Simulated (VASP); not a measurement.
Input of a VASP 6.6.1 run:

INCAR

```
SYSTEM = Os4C
PREC = Accurate
ENCUT = 520
EDIFF = 1E-6
ISMEAR = 0
SIGMA = 0.1
LREAL = .False.
LASPH = .True.
NELM = 120
ALGO = Normal
ISIF = 2
LWAVE = .False.
LCHARG = .False.
LDIPOL = .True.
IDIPOL = 3
DIPOL = 0.5 0.5 0.495
GGA = PS
NBANDS = 42
GGA_COMPAT = .False.
NELMDL = -8
```

File KPOINTS:

```
Automatic mesh
0
Gamma
  12 12 1
  0 0 0
```

Contents of POSCAR:

```
Os4C
1.0
    2.7013757170      0.0000000000      0.0000000000
   -1.3506878585      2.3394599961      0.0000000000
    0.0000000000      0.0000000000     25.6169921102
Os C
4 1
Direct
    0.6666666667      0.3333333333      0.3318110090
    0.3333333333      0.6666666667      0.4179126102
    0.0000000000      0.0000000000      0.5048642366
    0.6666666667      0.3333333333      0.5874816957
    1.0000000000      1.0000000000      0.6344772574
```

Potentials or basis: VASP PAW PBE potentials, release 64 (Os_sv_GW, C).

Launch:

```console
$ cat potpaw_PBE.64/Os_sv_GW/POTCAR potpaw_PBE.64/C/POTCAR > POTCAR
$ mpirun -np 1 vasp_std > vasp.out
```

Predict the largest force.

1.861 eV/Å.

Estimate the band gap on the k mesh.

zero (bands 34 and 35 overlap by 2.51 eV).

Forces on the atoms (eV/Å):
```
Os   0.000  0.000  1.396
Os   0.000  0.000 -1.497
Os   0.000  0.000 -1.806
Os   0.000  0.000  1.861
C    0.000  0.000  0.045
```

Caveat: the PAW data sets were made with another functional, which shifts forces and pressure a little; spin-orbit coupling is left out, which moves the levels of the heavy elements.

The PBEsol single point behind this (5 atoms in its input) took 10 min on one MPI rank of Intel Xeon Platinum 8259CL (Skylake/Cascade Lake). The host was shared with other jobs.
